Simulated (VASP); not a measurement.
# LuBi2BrO4 (P4/mmm) in VASP: further runs

The runs below take LuBi2BrO4 through single point, with PBEsol.

Everything below comes from runs of VASP 6.6.1. Logs are shortened: lines on timing, memory, paths and dates and some standing lists are left out, and cuts for length are marked.

**1. The cell of the first run**

Symmetry: P4/mmm, No. 123, tetragonal system. Conventional cell: a = 3.854 Å, b = 3.854 Å, c = 9.150 Å, α = 90.00°, β = 90.00°, γ = 90.00°. Lu (site symmetry 4/mmm) has 8 O at 2.34 Å within 3.1 Å. Bi (site symmetry 4mm) has 4 O at 2.24 Å within 3.0 Å. Br (site symmetry 4/mmm) has 8 Bi at 3.44 Å and 8 O at 3.77 Å and 4 Br at 3.85 Å and 2 Lu at 4.58 Å within 4.6 Å. Within 3.0 Å of O (site symmetry 2mm) lie 2 Bi at 2.24 Å and 2 Lu at 2.34 Å and 5 O at 2.67 to 2.72 Å.

**2. Single point, PBEsol**

Input file INCAR:

```
SYSTEM = LuBi2BrO4
PREC = Accurate ; ENCUT = 520
EDIFF = 1E-6 ; ISMEAR = 0
SIGMA = 0.1 ; LREAL = .False.
LASPH = .True. ; NELM = 80
ALGO = Normal ; ISIF = 2
LWAVE = .False. ; LCHARG = .False.
GGA = PS ; NBANDS = 53
```

Input file KPOINTS:

```
Automatic mesh
0
Gamma
  6 6 2
  0 0 0
```

Input file POSCAR:

```
LuBi2BrO4
1.0
    3.8535601200      0.0000000000      0.0000000000
    0.0000000000      3.8535601200      0.0000000000
    0.0000000000      0.0000000000      9.1502989700
Lu Bi Br O
1 2 1 4
Direct
    0.0000000000      0.0000000000      0.0000000000
    0.5000000000      0.5000000000      0.7293000000
    0.5000000000      0.5000000000      0.2707000000
    0.0000000000      0.0000000000      0.5000000000
    0.5000000000      0.0000000000      0.8540000000
    0.0000000000      0.5000000000      0.8540000000
    0.5000000000      0.0000000000      0.1460000000
    0.0000000000      0.5000000000      0.1460000000
```

Potentials or basis: VASP PAW PBE potentials, release 64 (Lu, Bi_d, Br, O).

Command:

```bash
cat potpaw_PBE.64/Lu/POTCAR potpaw_PBE.64/Bi_d/POTCAR potpaw_PBE.64/Br/POTCAR potpaw_PBE.64/O/POTCAR > POTCAR
mpirun -np 1 vasp_std > vasp.out
```

OUTCAR:

```text
SYSTEM = LuBi2BrO4
   PREC = Accurate
   ENCUT = 520
   EDIFF = 1E-6
   ISMEAR = 0
   LREAL = .False.
   LASPH = .True.
   NELM = 80
   ISIF = 2
   GGA = PS

 ion  position               nearest neighbor table
   1  0.000  0.000  0.000-   5 2.34   6 2.34   7 2.34   8 2.34   6 2.34   8 2.34   5 2.34   7 2.34
                             2 3.68   3 3.68   2 3.68   3 3.68   2 3.68   3 3.68   2 3.68   3 3.68
   2  0.500  0.500  0.729-   5 2.24   6 2.24   5 2.24   6 2.24   1 3.68   1 3.68   1 3.68   1 3.68

   3  0.500  0.500  0.271-   7 2.24   8 2.24   7 2.24   8 2.24   1 3.68   1 3.68   1 3.68   1 3.68

   4  0.000  0.000  0.500-
   5  0.500  0.000  0.854-   2 2.24   2 2.24   1 2.34   1 2.34
   6  0.000  0.500  0.854-   2 2.24   2 2.24   1 2.34   1 2.34
   7  0.500  0.000  0.146-   3 2.24   3 2.24   1 2.34   1 2.34
   8  0.000  0.500  0.146-   3 2.24   3 2.24   1 2.34   1 2.34

  LATTYP: Found a simple tetragonal cell.
 ALAT       =     3.8535601200
 C/A-ratio  =     2.3745053107

  Lattice vectors:

 A1 = (   3.8535601200,   0.0000000000,   0.0000000000)
 A2 = (   0.0000000000,   3.8535601200,   0.0000000000)
 A3 = (   0.0000000000,   0.0000000000,   9.1502989700)

Analysis of symmetry for initial positions (statically):
=====================================================================
 Subroutine PRICEL returns:
 Original cell was already a primitive cell.

 Routine SETGRP: Setting up the symmetry group for a
 simple tetragonal supercell.

 Subroutine GETGRP returns: Found 16 space group operations
 (whereof 16 operations were pure point group operations)
 out of a pool of 16 trial point group operations.

The static configuration has the point symmetry D_4h.

Analysis of symmetry for dynamics (positions and initial velocities):
=====================================================================
 Subroutine PRICEL returns:
 Original cell was already a primitive cell.

 Routine SETGRP: Setting up the symmetry group for a
 simple tetragonal supercell.

 Subroutine GETGRP returns: Found 16 space group operations
 (whereof 16 operations were pure point group operations)
 out of a pool of 16 trial point group operations.

The dynamic configuration has the point symmetry D_4h.

 Subroutine INISYM returns: Found 16 space group operations
 (whereof 16 operations are pure point group operations),
 and found     1 'primitive' translations

----------------------------------------------------------------------------------------

                                     Primitive cell

  volume of cell :     135.8813

  direct lattice vectors                    reciprocal lattice vectors
     3.853560120  0.000000000  0.000000000     0.259500298  0.000000000  0.000000000
     0.000000000  3.853560120  0.000000000     0.000000000  0.259500298  0.000000000
     0.000000000  0.000000000  9.150298970     0.000000000  0.000000000  0.109286047

  length of vectors
     3.853560120  3.853560120  9.150298970     0.259500298  0.259500298  0.109286047

  position of ions in fractional coordinates (direct lattice)
     0.000000000  0.000000000  0.000000000
     0.500000000  0.500000000  0.729300000
     0.500000000  0.500000000  0.270700000
     0.000000000  0.000000000  0.500000000
     0.500000000  0.000000000  0.854000000
     0.000000000  0.500000000  0.854000000
     0.500000000  0.000000000  0.146000000
     0.000000000  0.500000000  0.146000000

  ion indices of the primitive-cell ions
   primitive index   ion index
                 1           1
                 2           2
                 3           3
                 4           4
                 5           5
                 6           6
                 7           7
                 8           8

----------------------------------------------------------------------------------------

 KPOINTS: Automatic mesh

Automatic generation of k-mesh.
 Grid dimensions read from file:
 generate k-points for:    6    6    2

 Generating k-lattice:

  Cartesian coordinates                     Fractional coordinates (reciprocal lattice)
     0.043250050  0.000000000  0.000000000     0.166666667  0.000000000  0.000000000
     0.000000000  0.043250050  0.000000000     0.000000000  0.166666667  0.000000000
     0.000000000  0.000000000  0.054643023     0.000000000  0.000000000  0.500000000

  Length of vectors
     0.043250050  0.043250050  0.054643023

  Shift w.r.t. Gamma in fractional coordinates (k-lattice)
     0.000000000  0.000000000  0.000000000

 Subroutine IBZKPT returns following result:
 ===========================================

 Found     20 irreducible k-points:

 Following reciprocal coordinates:
            Coordinates               Weight
  0.000000  0.000000  0.000000      1.000000
  0.166667  0.000000  0.000000      4.000000
  0.333333  0.000000  0.000000      4.000000
  0.500000  0.000000  0.000000      2.000000
  0.166667  0.166667  0.000000      4.000000
  0.333333  0.166667  0.000000      8.000000
[... 12 lines left out ...]
  0.500000  0.333333  0.500000      4.000000
  0.500000  0.500000  0.500000      1.000000
   k-points           NKPTS =     20   k-points in BZ     NKDIM =     20   number of bands    NBANDS=     53
   number of dos      NEDOS =    301   number of ions     NIONS =      8
   total plane-waves  NPLWV =  63000
   dimension x,y,z NGX =    30 NGY =   30 NGZ =   70
   dimension x,y,z NGXF=    60 NGYF=   60 NGZF=  140
   ions per type =               1   2   1   4
   NGX,Y,Z   is equivalent  to a cutoff of  12.94, 12.94, 12.72 a.u.
   NGXF,Y,Z  is equivalent  to a cutoff of  25.88, 25.88, 25.44 a.u.
 SYSTEM =  LuBi2BrO4
   PREC   = accura    normal or accurate (medium, high low for compatibility)
   ISTART =      0    job   : 0-new  1-cont  2-samecut
   ICHARG =      2    charge: 1-file 2-atom 10-const
   ISPIN  =      1    spin polarized calculation?
   LNONCOLLINEAR =      F non collinear calculations
   LSORBIT =      F    spin-orbit coupling
   LASPH  =      T    aspherical Exc in radial PAW
   ENCUT  =  520.0 eV  38.22 Ry    6.18 a.u.   7.17  7.17 17.01*2*pi/ulx,y,z
   NELM   =     80;   NELMIN=  2; NELMDL= -5     # of ELM steps
   EDIFF  = 0.1E-05   stopping-criterion for ELM
   LREAL  =      F    real-space projection
   EDIFFG = 0.1E-04   stopping-criterion for IOM
   NSW    =      0    number of steps for IOM
   IBRION =     -1    ionic relax: 0-MD 1-quasi-New 2-CG
   NFREE  =      0    steps in history (QN), initial steepest desc. (CG)
   ISIF   =      2    stress and relaxation
   ISYM   =      2    0-nonsym 1-usesym 2-fastsym
   POTIM  = 0.5000    time-step for ionic-motion
   TEBEG  =    0.0;   TEEND  =   0.0 temperature during run
   PSTRESS=    0.0 pullay stress
   NELECT =      86.0000    total number of electrons
   NUPDOWN=      -1.0000    fix difference up-down
   EMIN   =  10.00;   EMAX   =-10.00  energy-range for DOS
   EFERMI =   0.00;   METHOD = LEGACY
   ISMEAR =     0;   SIGMA  =   0.10  broadening in eV -4-tet -1-fermi 0-gaus
   EFERMI_NEDOS =   21; number of points for ismear=-14 and -15
   IALGO  =     38    algorithm
   IMIX   =      4    mixing-type and parameters
     AMIX     =   0.40;   BMIX     =  1.00
     AMIX_MAG =   1.60;   BMIX_MAG =  1.00
  volume/ion in A,a.u.               =      16.99       114.62
  Fermi-wavevector in a.u.,A,eV,Ry     =   1.405576  2.656154 26.880283  1.975645
  Thomas-Fermi vector in A             =   2.528024
   LORBIT       =      0    0 simple, 1 ext, 2 COOP (PROOUT), +10 PAW based schemes
   GGA     = PS    functional components
   LHFCALC =     F    Hartree Fock is set to
   AEXX    =    0.0000 exact exchange contribution
   IVDW    =     0    specifies the selected vdW correction
   LEPSILON=     F    determine dielectric tensor
   LRPA    =     F    only Hartree local field effects (RPA)
 non-spin polarized calculation
 Gauss-broadening in eV      SIGMA  =   0.10
  energy-cutoff  :      520.00
  volume of cell :      135.88
 maximum number of plane-waves:      3692
 NGX is ok and might be reduce to    30
   NGX = 15   NGY = 15   NGZ = 35

 number of electron      86.0000013 magnetization

 Free energy of the ion-electron system (eV)
  ---------------------------------------------------
  ext. energy  EPLUGINS =         0.00000000
  ---------------------------------------------------
  free energy    TOTEN  =       -52.35085334 eV

  energy without entropy =      -52.35085334  energy(sigma->0) =      -52.35085334

 E-fermi :   4.8507     XC(G=0): -10.8086

 val. band max:        4.3164828981   @ k =   0.5000   0.5000   0.0000
 cond. band min:       5.4941512514   @ k =   0.0000   0.0000   0.0000
 fundamental gap:      1.1776683533
 Fermi energy:         4.8506791065

 k-point     1 :       0.0000    0.0000    0.0000
  band No.  band energies     occupation
      1     -49.4107      2.00000
      2     -20.3095      2.00000
      3     -20.1373      2.00000
      4     -20.1373      2.00000
      5     -17.9161      2.00000
      6     -17.9112      2.00000
[... 45 lines left out ...]
     52      10.8275      0.00000
     53      11.5859      0.00000

 k-point     2 :       0.1667    0.0000    0.0000
  band No.  band energies     occupation
      1     -49.4100      2.00000
      2     -20.2912      2.00000
      3     -20.2046      2.00000
      4     -20.1347      2.00000
      5     -17.8964      2.00000
      6     -17.8946      2.00000
[... 45 lines left out ...]
     52      11.5106      0.00000
     53      12.1958      0.00000
[... 950 lines left out ...]
     52      12.3395      0.00000
     53      12.8510      0.00000

 k-point    20 :       0.5000    0.5000    0.5000
  band No.  band energies     occupation
      1     -49.4049      2.00000
      2     -20.3827      2.00000
      3     -20.3827      2.00000
      4     -20.1587      2.00000
      5     -17.8532      2.00000
      6     -17.8532      2.00000
[... 45 lines left out ...]
     52      11.7297      0.00000
     53      12.8126      0.00000

------------------------ aborting loop because EDIFF is reached ----------------------------------------

  FORCE on cell =-STRESS in cart. coord.  units (eV):
  Direction    XX          YY          ZZ          XY          YZ          ZX
  --------------------------------------------------------------------------------------
  -------------------------------------------------------------------------------------
  Total       -1.4164639     -1.4164639     -1.2474279      0.0000000      0.0000000      0.0000000
  in kB      -16.7015409    -16.7015409    -14.7084355      0.0000000      0.0000000      0.0000000
  external PRESSURE =     -16.0371725 kB  Pullay stress =       0.0000000 kB

 VOLUME and BASIS-vectors are now :
 -----------------------------------------------------------------------------
  energy-cutoff  :      520.00
  volume of cell :      135.88
      direct lattice vectors                 reciprocal lattice vectors
     3.853560120  0.000000000  0.000000000     0.259500298  0.000000000  0.000000000
     0.000000000  3.853560120  0.000000000     0.000000000  0.259500298  0.000000000
     0.000000000  0.000000000  9.150298970     0.000000000  0.000000000  0.109286047

 POSITION                                       TOTAL-FORCE (eV/Angst)
 -----------------------------------------------------------------------------------
      0.00000      0.00000      0.00000         0.000000     -0.000000     -0.000000
      1.92678      1.92678      6.67331        -0.000000      0.000000      0.287370
      1.92678      1.92678      2.47699         0.000000      0.000000     -0.287370
      0.00000      0.00000      4.57515         0.000000     -0.000000     -0.000000
      1.92678      0.00000      7.81436         0.000000     -0.000000     -0.144889
      0.00000      1.92678      7.81436         0.000000     -0.000000     -0.144889
      1.92678      0.00000      1.33594         0.000000     -0.000000      0.144889
      0.00000      1.92678      1.33594         0.000000     -0.000000      0.144889
 -----------------------------------------------------------------------------------
    total drift:                                0.000000      0.000000     -0.000000

  FREE ENERGIE OF THE ION-ELECTRON SYSTEM (eV)
  ---------------------------------------------------
  free  energy   TOTEN  =       -52.3508533393 eV

  energy  without entropy=      -52.3508533393  energy(sigma->0) =      -52.35085334
```

It took 6.9 min on 1 thread of AMD EPYC 7R43 (Zen 3), shared host; peak memory 0.3 GiB.

What came out:

```
Free energy            : -52.3509 eV
Pressure               : -1.6 GPa
Largest force          : 0.287 eV/Å
Band gap on the k mesh : 1.18 eV (least direct gap 1.52 eV)
```

Forces in eV/Å, atoms in the order of the input:
```
Lu   0.000  0.000  0.000
Bi   0.000  0.000  0.287
Bi   0.000  0.000 -0.287
Br   0.000  0.000  0.000
O    0.000  0.000 -0.145
O    0.000  0.000 -0.145
O    0.000  0.000  0.145
O    0.000  0.000  0.145
```

Stress tensor (GPa, compression positive):
```
-1.67  0.00  0.00
 0.00 -1.67  0.00
 0.00  0.00 -1.47
```

Caveat: the PAW data sets were made with another functional, which shifts forces and pressure a little; spin-orbit coupling is left out, which moves the levels of the heavy elements.

(Part 1 of 2 ends here.)
